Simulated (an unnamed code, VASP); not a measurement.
## Cross-check of TaRu between VASP and the unnamed code

One calculation is typed for both programs; each brings its own data sets and cutoff. How far apart do they land?

Method: plane waves, with VASP 6.6.1 beside it; relaxation of cell and atoms at r2SCAN, in the unnamed code.

### Step 1. Set-up

It takes space group P4/mmm (No. 123, tetragonal). The conventional cell has a = 3.053 Å, b = 3.053 Å, c = 3.389 Å, α = 90.00°, β = 90.00°, γ = 90.00°. Nearest to Ta lie 8 Ru at 2.74 Å and 4 Ta at 3.05 Å. Nearest to Ru lie 8 Ta at 2.74 Å and 4 Ru at 3.05 Å. Farther neighbours are not listed.

### Step 2. The unnamed code: relaxation of cell and atoms, r2SCAN

The unnamed code runs on its default PAW (the set named soft_2) files.

The relaxed volume is the usual yardstick between codes: its relative difference is about their pressure difference at one cell divided by the bulk modulus.

input.yaml reads:

```yaml
crystal:
  lattice:
    - [3.053, 0.0, 0.0]
    - [0.0, 3.053, 0.0]
    - [0.0, 0.0, 3.389]
  atoms:
    - { symbol: Ta, position: [0.5, 0.5, 0.5] }
    - { symbol: Ru, position: [0.0, 0.0, 0.0] }
hamiltonian:
  xc: r2scan
  pseudopotentials: { kind: paw }
kpoints:
  mp_grid: { grid: [7, 7, 7] }
scf:
  occupations: { method: fermi_dirac, width: 0.05 }
relax:
  f_tol: 0.01
  max_steps: 60
  cell: { stress_tol: 0.05 }
output:
  forces: true
  stress: true
```

Command:

```
> dft run input.yaml --threads 4 --pin off --max-ram 9216MiB --backend cpu --events-out ev --progress --plain --runs-dir out
```

Numbers of over 12 decimals in the logs are rounded to 6 here.

Log:

```text
Engine: dft, aarch64-unknown-linux-gnu
Pseudopotentials: kind: paw
Pseudopotential: Ta, paw, valence charge 13, recommended cutoff 500 eV (meta_gga), Ta.paw
Pseudopotential: Ru, paw, valence charge 16, recommended cutoff 500 eV (meta_gga), Ru.paw
Functional definition: r2SCAN
  parameter k0 = 0.174
  parameter k1 = 0.065
  parameter a1 = 4.9479
  exchange = r2scan_x(k0 = k0, k1 = k1, a1 = a1)
  correlation = r2scan_c
Crystal: 2 atoms, lattice volume = 31.588 Å³
Basis set: ecut = 500 eV, 805 PW (Γ), exchange–correlation on 96×96×100 points (64 copies of the dense FFT grid, shifted against one another)
Bands: 19, of which v1, the nominal top of the filled ones, is band 15 counted from 1 (14 counted from 0)
Symmetry: 16 space group operations
Space group: P4/mmm (ITA 123), of the structure as read, at distance tolerance 3.2e-5 Å
k-points: 40 of 343
Non-local potential: Ta, projectors of the file, l = 0: 3, l = 1: 2, l = 2: 2, l = 3: 1
Non-local potential: Ru, projectors of the file, l = 0: 3, l = 1: 2, l = 2: 2, l = 3: 1
PAW form: soft (Blöchl's): semilocal exchange-correlation on the pseudo side does not see the compensation charge
PAW frozen core: Ta, regenerated for the run's functional (the file was generated under x = pbe(κ = 0.804, μ = 0.219515), c = pbe(β = 0.066725))
PAW frozen core: Ru, regenerated for the run's functional (the file was generated under x = pbe(κ = 0.804, μ = 0.219515), c = pbe(β = 0.066725))
PAW one-centre angular grid: Ta, 590 points (default); XC on 160 Gauss nodes
PAW one-centre angular grid: Ru, 590 points (default); XC on 160 Gauss nodes
Initial density: superposition of atomic densities (neutral atoms: chi_scale 0, normalization atom), corrected by the library's trained network
Initial wavefunctions: pseudopotential atomic-orbital guess
Functional: x = r2scan, c = r2scan; τ floored in thin density (d = 2e-4 eV/Å³)
SCF iter   1: F=—  HF=-15835.729933 eV  |F-HF|=—  |Δ(HF+E_count)|=         —  Δρ=8.76e-3  dr2=1.69e-2  dr2_τ=3.08e-2  ethr=1.77e-3  ⟨swp⟩=5.6  Hψ=3371  notcnv=0
preconditioner: auto → none  [metal: Δε(μ)=0.098 eV  Ē_g=5.887 eV  σ=0.050 eV  W_gap=0.43  n_scr=6 (ndim 8)  ℏωp=23.8 eV  f_vac=0.000  D(μ)=1.24/eV (n_scr^D=6)  sad-step TF]
SCF iter   2: F=—  HF=-15835.748696 eV  |F-HF|=—  |Δ(HF+E_count)|=   1.88e-2  Δρ=5.53e-3  dr2=5.59e-3  dr2_τ=6.49e-4  ethr=5.83e-5  ⟨swp⟩=2.0  Hψ=1799  notcnv=0  defer=1
SCF iter   3: F=—  HF=-15835.750643 eV  |F-HF|=—  |Δ(HF+E_count)|=   1.95e-3  Δρ=4.71e-3  dr2=1.21e-2  dr2_τ=9.75e-4  ethr=1.93e-5  ⟨swp⟩=2.0  Hψ=1502  notcnv=0  defer=1
SCF iter   4: F=—  HF=-15835.749341 eV  |F-HF|=—  |Δ(HF+E_count)|=   1.30e-3  Δρ=1.86e-3  dr2=1.81e-3  dr2_τ=1.19e-4  ethr=1.93e-5  ⟨swp⟩=2.0  Hψ=1129  notcnv=0  defer=1
SCF iter   5: F=—  HF=-15835.749154 eV  |F-HF|=—  |Δ(HF+E_count)|=   1.87e-4  Δρ=2.64e-4  dr2=1.76e-5  dr2_τ=2.36e-6  ethr=6.24e-6  ⟨swp⟩=1.1  Hψ=761  notcnv=0  defer=1
SCF iter   6: F=—  HF=-15835.749154 eV  |F-HF|=—  |Δ(HF+E_count)|=   6.11e-7  Δρ=5.55e-5  dr2=4.53e-7  dr2_τ=6.82e-8  ethr=6.08e-8  ⟨swp⟩=2.0  Hψ=993  notcnv=0  defer=1
SCF iter   7: F=-15835.749155 eV  HF=-15835.749155 eV  |F-HF|=1.11e-8  |Δ(HF+E_count)|=   3.95e-7  Δρ=1.36e-5  dr2=4.96e-8  dr2_τ=6.41e-9  ethr=3.45e-10  ⟨swp⟩=5.0  Hψ=2863  notcnv=0
SCF 1 converged in 7 iterations: F = -15835.749155 eV  dr2 = 4.96e-8
  greatest PAW one-centre occupation: 0.998 electrons in one spin orbital (limit 2), on the Ta atom at site 0 (counted from 0), in its partial waves of l = 0
relax step   1: F+E_penalty+E_count = -15835.74915479 eV  Δ(F+E_penalty+E_count) = +0.000e0 eV  max|allowed force component| = 8.441e-29 eV/Å  Δτ_max = 0.0000 Å  P = -1.384 GPa  Ω = 31.588 Å³  (7 SCF iters, dr2 threshold 1.00e-7 eV, accepted)
[...]
relax step   2: F+E_penalty+E_count = -15835.74661706 eV  Δ(F+E_penalty+E_count) = +2.538e-3 eV  max|allowed force component| = 1.288e-28 eV/Å  Δτ_max = 0.0000 Å  P = +3.189 GPa  Ω = 31.059 Å³  energy of the carried Pulay correction = +2.824e-4 eV  (7 SCF iters, dr2 threshold 2.00e-7 eV, rejected (line search))
[...]
relax step   3: F+E_penalty+E_count = -15835.75000866 eV  Δ(F+E_penalty+E_count) = -8.539e-4 eV  max|allowed force component| = 1.280e-28 eV/Å  Δτ_max = 0.0000 Å  P = -0.112 GPa  Ω = 31.432 Å³  energy of the carried Pulay correction = +8.431e-5 eV  (10 SCF iters, accepted)
[...]
relax step   4: F+E_penalty+E_count = -15835.75002383 eV  Δ(F+E_penalty+E_count) = -1.517e-5 eV  max|allowed force component| = 4.339e-30 eV/Å  Δτ_max = 0.0000 Å  P = +0.199 GPa  Ω = 31.401 Å³  energy of the carried Pulay correction = +9.925e-5 eV  (5 SCF iters, dr2 threshold 1.42e-7 eV, accepted)
[...]
relax step   5: F+E_penalty+E_count = -15835.75005842 eV  Δ(F+E_penalty+E_count) = -3.459e-5 eV  max|allowed force component| = 1.264e-28 eV/Å  Δτ_max = 0.0000 Å  P = -0.002 GPa  Ω = 31.421 Å³  energy of the carried Pulay correction = +8.894e-5 eV  (5 SCF iters, dr2 threshold 2.00e-7 eV, accepted)
[...]
relax step   6: F+E_penalty+E_count = -15835.74995800 eV  Δ(F+E_penalty+E_count) = +1.004e-4 eV  max|allowed force component| = 1.376e-28 eV/Å  Δτ_max = 0.0000 Å  P = -0.004 GPa  Ω = 31.421 Å³  stress off target by 4.72e-3 GPa  SCF on the basis re-selected at this cell (its energy is not comparable with the rows above)  (6 SCF iters)
basis re-selected at this cell: Δ(F+E_penalty+E_count) = +1.004e-4 eV, ΔP = -0.002 GPa vs the last step (what re-selecting the basis moved, of the pressure what is left beyond the Pulay correction that the steps carried, after the strain that the cell walked since its last selection, with what the two solves' SCF thresholds leave and, on support functions, any second-order correction that the steps lacked; it is no m [...]
SCF converged after 6 iterations
Free energy (F): -15835.749958 eV
Harris-Foulkes:  -15835.749958 eV  (|F-HF|=5.46e-12)
Internal energy: -15835.738392 eV  (E = F + TS)
E sigma→0 (E₀):  -15835.744175 eV
Entropy (-TS):   -0.011566 eV (-5.783 meV/atom)
Fermi energy:    21.477029 eV
--- Per-component energies (eV) ---
  E_band       = -196.765276
  E_kinetic    = 881.451489
  E_local      = -1913.958910  (includes V_loc(G=0)·N_el)
  E_nonlocal   = 357.301396
  E_hartree    = 643.480649
  E_xc         = -389.118601
  E_vxc        = -489.650617  (∫ρ·V_xc dr)
  E_paw        = -11901.899880  (= ΣΔE_a)
  E_vpaw       = -348.932961  (= ΣTr[D̂ρ^β])
  E_aug_tail   = 0.000161  (compensation charges beyond the density's cutoff)
  E_vtau       = 30.062819  (kinetic-family band-sum trace: ∫τ·v_τ [+ j·A + Jᵃ·Aᵃ] dr)
  E_ewald      = -3511.927460
  E_core_change = -1.067236  (= ΣΔE_core)
  E_smearing   = -0.011566  (= −TS)
  E_closure    = 0.000000  (closes the sum)
  Σ components = -15835.749958   (vs F -15835.749958, Δ=0.00e0)
--- Forces (eV/Å), atoms counted from 1 ---
  atom   1  Ta    -0.00000000    -0.00000000     0.00000000
  atom   2  Ru     0.00000000     0.00000000     0.00000000
  max |Σ_I F_I| component: 1.95e-28 eV/Å
--- Stress (GPa, compression-positive) ---
       -0.004716      -0.000000       0.000000
       -0.000000      -0.004716      -0.000000
        0.000000      -0.000000      -0.002909
  P = ⅓ Tr σ = -0.0041 GPa (-0.041 kbar)
--- Relaxed structure (5 steps of the walk, 4 accepted, 1 SCFs on fresh bases) ---
  F+E_penalty+E_count = -15835.74995800 eV   max|allowed force component| = 1.376e-28 eV/Å   (the final SCF, on the basis selected at the relaxed cell)
  cell:  # Å, volume = 31.4215 Å³
    - [3.050386, 0, 0.0]
    - [0, 3.050386, 0.0]
    - [0.0, 0.0, 3.376889]
  atoms:
    - { symbol: Ta, position: [0.5, 0.5, 0.500000] }
    - { symbol: Ru, position: [0, 0, 0.0] }
```

It took 5.6 s on 4 threads of Arm Neoverse V2, shared host; peak memory 0.4 GiB; 18 s of CPU time.

### Step 3. VASP: relaxation of cell and atoms, r2SCAN

The same cell, functional, mesh and smearing now go to VASP, with its own data sets and cutoff.

Lines of VASP's logs that name or quote its potential files are left out.

INCAR reads:

```
SYSTEM = TaRu
PREC = Accurate
ENCUT = 520
EDIFF = 1E-06
NELM = 100
ISMEAR = -1
SIGMA = 0.05
LREAL = .FALSE.
ALGO = Normal
METAGGA = R2SCAN
LASPH = .TRUE.
NBANDS = 18
LORBIT = 11
LWAVE = .FALSE.
LCHARG = .FALSE.
KPAR = 2
IBRION = 2
NSW = 60
ISIF = 3
EDIFFG = -0.01
```

POSCAR reads:

```
TaRu
1.0
    3.0530000000      0.0000000000      0.0000000000
    0.0000000000      3.0530000000      0.0000000000
    0.0000000000      0.0000000000      3.3890000000
Ta Ru
1 1
Direct
    0.5000000000      0.5000000000      0.5000000000
    0.0000000000      0.0000000000      0.0000000000
```

KPOINTS reads:

```
Automatic mesh
0
Gamma
7 7 7
0 0 0
```

PAW data sets: Ta_pv and Ru_pv (PBE family, release 64).

Command:

```
> mpirun -np 2 vasp_std
```

Log:

```text
[banner, memory and clock lines left out]
running    2 mpi-ranks, on    1 nodes
 distrk:  each k-point on    1 cores,    2 groups
 distr:  one band on    1 cores,    1 groups

 POSCAR found type information on POSCAR TaRu
 POSCAR found :  2 types and       2 ions
|                                                                             |
|               ----> ADVICE to this user running VASP <----                  |
|                                                                             |
|     You enforced a specific xc type in the INCAR file but a different       |
|     [... a line on the potential file left out ...]
|     I HOPE YOU KNOW WHAT YOU ARE DOING!                                     |
|                                                                             |

 LDA part: xc-table for (None), standard interpolation
 POSCAR, INCAR and KPOINTS ok, starting setup
 FFT: planning ... GRIDC
 FFT: planning ... GRID_SOFT
 FFT: planning ... GRID
 WAVECAR not read
 entering main loop
       N       E                     dE             d eps       ncg     rms          rms(c)
DAV:   1     0.168731034218E+03    0.16873E+03   -0.14802E+04  1440   0.147E+03
DAV:   2    -0.778839685090E+02   -0.24662E+03   -0.24276E+03  1690   0.433E+02
DAV:   3    -0.831864018139E+02   -0.53024E+01   -0.52385E+01  1664   0.649E+01
DAV:   4    -0.832480410145E+02   -0.61639E-01   -0.61567E-01  1722   0.644E+00
DAV:   5    -0.832495424765E+02   -0.15015E-02   -0.15013E-02  1802   0.795E-01    0.204E+01
DAV:   6    -0.748135426536E+02    0.84360E+01   -0.59101E+00  1486   0.260E+01    0.631E+00
DAV:   7    -0.748856788791E+02   -0.72136E-01   -0.26788E+00  1540   0.971E+00    0.460E+00
DAV:   8    -0.747149846406E+02    0.17069E+00   -0.10076E+00  1496   0.651E+00    0.147E+00
DAV:   9    -0.747231808411E+02   -0.81962E-02   -0.39693E-02  1560   0.186E+00    0.481E-01
DAV:  10    -0.747239708224E+02   -0.78998E-03   -0.29059E-03  1722   0.475E-01    0.212E-01
DAV:  11    -0.747240574009E+02   -0.86579E-04   -0.72413E-04  1652   0.227E-01    0.606E-02
DAV:  12    -0.747240138443E+02    0.43557E-04   -0.66502E-05  1646   0.834E-02    0.149E-02
DAV:  13    -0.747240101661E+02    0.36782E-05   -0.15986E-06  1382   0.107E-02    0.267E-03
DAV:  14    -0.747240111558E+02   -0.98967E-06   -0.17225E-07   822   0.358E-03
   1 F= -.74724011E+02 E0= -.74718214E+02  d E =-.747240E+02
[...]
2 F= -.74723810E+02 E0= -.74718007E+02  d E =0.200863E-03
[...]
3 F= -.74724075E+02 E0= -.74718275E+02  d E =-.633765E-04
 curvature:  -0.16 expect dE=-0.121E-04 dE for cont linesearch -0.777E-07
 trial: gam= 0.23062 g(F)=  0.965E-65 g(S)=  0.754E-04 ort =-0.137E-04 (trialstep = 0.867E+00)
 search vector abs. value=  0.896E-04
 bond charge predicted
       N       E                     dE             d eps       ncg     rms          rms(c)
DAV:   1    -0.747243269264E+02   -0.25283E-03   -0.14186E-02  1444   0.103E+00    0.107E-01
DAV:   2    -0.747241608702E+02    0.16606E-03   -0.54536E-04  1548   0.178E-01    0.591E-02
DAV:   3    -0.747241246659E+02    0.36204E-04   -0.40791E-04  1546   0.121E-01    0.418E-02
DAV:   4    -0.747240983013E+02    0.26365E-04   -0.10877E-04  2054   0.712E-02    0.109E-02
DAV:   5    -0.747240989358E+02   -0.63452E-06   -0.24914E-06  1414   0.127E-02
   4 F= -.74724099E+02 E0= -.74718287E+02  d E =-.244035E-04
 trial-energy change:   -0.000024  1 .order   -0.000026   -0.000063    0.000010
 step:   0.7462(harm=  0.7462)  dis= 0.00000  next Energy=   -74.724101 (dE=-0.270E-04)
 reached required accuracy - stopping structural energy minimisation
```

From OUTCAR (step 3):

```text
ion  position               nearest neighbor table
   1  0.500  0.500  0.500-   2 2.74   2 2.74   2 2.74   2 2.74   2 2.74   2 2.74   2 2.74   2 2.74

  LATTYP: Found a simple tetragonal cell.
 ALAT       =     3.0530000000
 C/A-ratio  =     1.1100556829

 Subroutine GETGRP returns: Found 16 space group operations
 (whereof 16 operations were pure point group operations)

The static configuration has the point symmetry D_4h.

 Found     40 irreducible k-points:

   k-points           NKPTS =     40   k-points in BZ     NKDIM =     40   number of bands    NBANDS=     18

   dimension x,y,z NGX =    24 NGY =   24 NGZ =   28
   dimension x,y,z NGXF=    48 NGYF=   48 NGZF=   56

   ENCUT  =  520.0 eV  38.22 Ry    6.18 a.u.   5.68  5.68  6.30*2*pi/ulx,y,z

   NELECT =      25.0000    total number of electrons

 k-points in reciprocal lattice and weights: Automatic mesh
   0.00000000  0.00000000  0.00000000       0.003
   0.14285714  0.00000000  0.00000000       0.012
   0.28571429  0.00000000  0.00000000       0.012
   0.42857143  0.00000000  0.00000000       0.012
   0.14285714  0.14285714  0.00000000       0.012
   0.28571429  0.14285714  0.00000000       0.023
   0.42857143  0.14285714  0.00000000       0.023
   0.28571429  0.28571429  0.00000000       0.012
   0.42857143  0.28571429  0.00000000       0.023
[...]
0.42857143  0.28571429  0.42857143       0.047
   0.42857143  0.42857143  0.42857143       0.023

 average (electrostatic) potential at core
       1 -39.7124       2 -75.7505

 E-fermi :   9.2753

 k-point     1 :       0.0000    0.0000    0.0000
  band No.  band energies     occupation
    ...
      8       3.1837      2.00000
      9       3.4092      2.00000
     10       6.8075      2.00000
     11       6.8075      2.00000
     12       7.6563      2.00000
     13       9.8705      0.00001
     14      11.2635      0.00000
     15      13.8165      0.00000
     16      13.8828      0.00000
     17      13.8828      0.00000
    ...

 k-point     2 :       0.1429    0.0000    0.0000
  band No.  band energies     occupation
    ...
      8       3.4819      2.00000
      9       3.7703      2.00000
     10       6.7042      2.00000
     11       6.9797      2.00000
     12       7.5253      2.00000
     13       9.8684      0.00001
     14      11.0416      0.00000
     15      12.0104      0.00000
     16      12.6660      0.00000
     17      13.5406      0.00000
    ...

 k-point     3 :       0.2857    0.0000    0.0000
  band No.  band energies     occupation
    ...
      9       4.6178      2.00000
     10       6.5413      2.00000
     11       7.2772      2.00000
     12       7.4324      2.00000
     13       8.9464      1.99722
     14       9.9887      0.00000
     15      11.0007      0.00000
     16      11.2890      0.00000
     17      12.7232      0.00000
     18      15.4481      0.00000

  Total       -0.0015821     -0.0015821      0.0086248      0.0000000     -0.0000000      0.0000000
  in kB       -0.0803525     -0.0803525      0.4380350      0.0000000     -0.0000000      0.0000000
  external PRESSURE =       0.0924433 kB  Pullay stress =       0.0000000 kB

  energy-cutoff  :      520.00
  volume of cell :       31.55
      direct lattice vectors                 reciprocal lattice vectors
     3.053875445  0.000000000  0.000000000     0.327452779  0.000000000 -0.000000000
     0.000000000  3.053875445  0.000000000     0.000000000  0.327452779 -0.000000000
     0.000000000  0.000000000  3.382594849    -0.000000000 -0.000000000  0.295631030

 POSITION                                       TOTAL-FORCE (eV/Angst)
 -----------------------------------------------------------------------------------
      1.52694      1.52694      1.69130        -0.000000     -0.000000      0.000000
      0.00000      0.00000      3.38259         0.000000      0.000000      0.000000
 -----------------------------------------------------------------------------------
    total drift:                                0.000000      0.000000      0.000000

  FREE ENERGIE OF THE ION-ELECTRON SYSTEM (eV)
  ---------------------------------------------------
  free  energy   TOTEN  =       -74.7240989358 eV

  energy  without entropy=      -74.7124755432  energy(sigma->0) =      -74.71828724

 reached required accuracy - stopping structural energy minimisation

 total charge
# of ion       s       p       d       tot
------------------------------------------
    1        0.395   6.224   2.223   8.842
    2        0.406   6.288   6.060  12.754
--------------------------------------------------
tot          0.801  12.512   8.283  21.596

[... 3 further parts left out ...]
```

The run keeps the 16 symmetry operations of its start, so it cannot find a distortion of lower symmetry.

### Step 4. Comparison

Known differences besides the potentials themselves: VASP keeps PBE cores, the unnamed code makes them for the functional; both relaxations stop at a tolerance, which leaves soft axes loose, and VASP keeps its plane-wave basis; the data sets hold 29 valence electrons in the unnamed code (default PAW (the set named soft_2) files) and 25 in VASP; the cutoff is 500 eV in the unnamed code and 520 eV in VASP; the unnamed code adds a Pulay correction to the stress that steers its cell, VASP none. Total energies have different zeros and are not compared.

Compared:

| quantity | unnamed code | VASP | difference |
| --- | --- | --- | --- |
| volume (Å³) | 31.42 | 31.55 | -0.40 % |
| edge a after relaxation, in the typed setting (Å) | 3.050 | 3.054 | -0.11 % |
| edge c after relaxation, in the typed setting (Å) | 3.377 | 3.383 | -0.17 % |

The walks stopped with 0.00 GPa left in the unnamed code and 0.01 GPa in VASP; each walk ends within a tolerance, so the volume difference is uncertain by about these residues over the bulk modulus, most in soft cells.

### Step 5. Results

```
difference in volume (relaxation of cell and atoms, r2SCAN) : -0.40 %
```

In words: The difference in volume is -0.40 % (relaxation of cell and atoms, r2SCAN), within the 1.2 % picked in this series as the mark of a large difference, as far as the stopping tolerances let one tell. Such differences can come from data sets, numerical settings and the points named under the comparisons, not from the functional's error against experiment.

[Lines on the potential files, build, host, timing and source positions are cut from VASP's logs without a mark.]

[Logs are printed without paths, hosts, clocks, repeated set-up lines and the standing remarks that a program may print on its own settings, such as how far it seeks lower states.]

[Hosts, paths, dates, database ids (printed as entryN), source tags and the programs' standing remarks are cut or masked in the printed files.]
